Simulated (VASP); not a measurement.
Wanted: the native input for a VASP 6.6.1 run.

* Task: relaxation of the atoms
* Functional: PBE
* Dispersion: D3(BJ)
* Potentials or basis: VASP PAW PBE potentials, release 64 (B, N)
* Cutoff: 520 eV
* k mesh: 12 × 12 × 1
* Occupations: gaussian, width 0.05 eV
* Spin: no spin polarisation
* Dipole correction: yes
* Atoms held fixed (from 0): [0, 4, 1, 5]
* Further INCAR settings: ALGO = Normal; EDIFF = 1e-07; IBRION = 2; EDIFFG = -0.03; NSW = 90

The structure of BN lies in POSCAR:

```
BN
1.0
    2.5064381480      0.0000000000      0.0000000000
   -1.2532190740      2.1706391092      0.0000000000
    0.0000000000      0.0000000000     26.9252690826
B N
4 4
Selective dynamics
Direct
    0.6666666667      0.3333333333      0.3156885814  F F F
    0.3333333333      0.6666666667      0.4385628605  F F F
    0.6666666667      0.3333333333      0.5614371395  T T T
    0.3333333333      0.6666666667      0.6843114186  T T T
    0.3333333333      0.6666666667      0.3156885814  F F F
    0.6666666667      0.3333333333      0.4385628605  F F F
    0.3333333333      0.6666666667      0.5614371395  T T T
    0.6666666667      0.3333333333      0.6843114186  T T T
```

One way to write it, as run:

INCAR

```
  PREC = Accurate
  ENCUT = 520
  EDIFF = 1E-7
  ISMEAR = 0
  SIGMA = 0.05
  LREAL = F
  LASPH = T
  NELM = 100
  ALGO = Normal
  ISIF = 2
  LWAVE = F
  LCHARG = F
  LDIPOL = T
  IDIPOL = 3
  DIPOL = 0.5 0.5 0.500
  GGA = PE
  IVDW = 12
  IBRION = 2
  NSW = 90
  EDIFFG = -0.03
```

KPOINTS

```
Automatic mesh
0
Gamma
  12 12 1
```

Potentials or basis: VASP PAW PBE potentials, release 64 (B, N).

Command:

```sh
$ cat potpaw_PBE.64/B/POTCAR potpaw_PBE.64/N/POTCAR > POTCAR
$ mpirun -np 1 vasp_std > vasp.out
```

It gave:

```json
{"Band gap on the k mesh": "4.32 eV (least direct gap 4.67 eV)", "Dispersion energy per atom": "-0.124 eV"}
```

Caveat: the relaxation stopped at its first step, so nothing moved.

Run time: 2.3 min on 1 thread of AMD EPYC 7R43 64-Core Processor (Zen 3) (shared host), peak memory 0.25 GiB.
